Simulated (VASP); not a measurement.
Runs of VASP 6.6.1 on Tc3Ge. It takes space group Fm-3m (No. 225, cubic). Conventional cell: a = 6.114 Å, b = 6.114 Å, c = 6.114 Å, α = 90.00°, β = 90.00°, γ = 90.00°. Around Tc (site symmetry -43m) lie 4 Tc at 2.65 Å and 4 Ge at 2.65 Å. Tc (site symmetry m-3m) has 8 Tc at 2.65 Å as nearest neighbours. Ge (site symmetry m-3m) is surrounded by 8 Tc at 2.65 Å. The cell comes from a database or a generator and needn't be the stable form of this composition.

| k mesh | mesh quality | gap on the mesh (eV) | pressure (GPa) |
| --- | --- | --- | --- |
| 5 × 5 × 5 | not flagged | none | (a) |
| 6 × 6 × 6 | not flagged | none | -1.8 |
| 4 × 4 × 4 | coarse | none | -1.2 |
| 3 × 3 × 3 | coarse | none | -4.0 |

Alike in all rows: task single point; level r2SCAN; potentials or basis VASP PAW PBE potentials, release 64 (Tc_pv, Ge_d); no spin polarisation; cell as given; cutoff (eV) 520; smearing fermi-dirac 0.1 eV.

Problem. Fill in the values left out.

Solution. (a) -2.0.

Caveats: some runs use coarse meshes; the PAW data sets were made with another functional, which shifts forces and pressure a little.

A k mesh can miss the band edges, and the runs leave out spin-orbit coupling on Ge, Tc.

A gap of «none» marks a metal or a gap under the smearing width.

Cost: 4 timed runs behind this (r2SCAN single point; inputs of 4 atoms) took 27 to 52 s of wall time each, on one MPI rank of Intel Xeon Platinum 8559C (Emerald Rapids). Launch command: `mpirun -np 1 vasp_std > vasp.out`. The hosts were shared with other jobs.
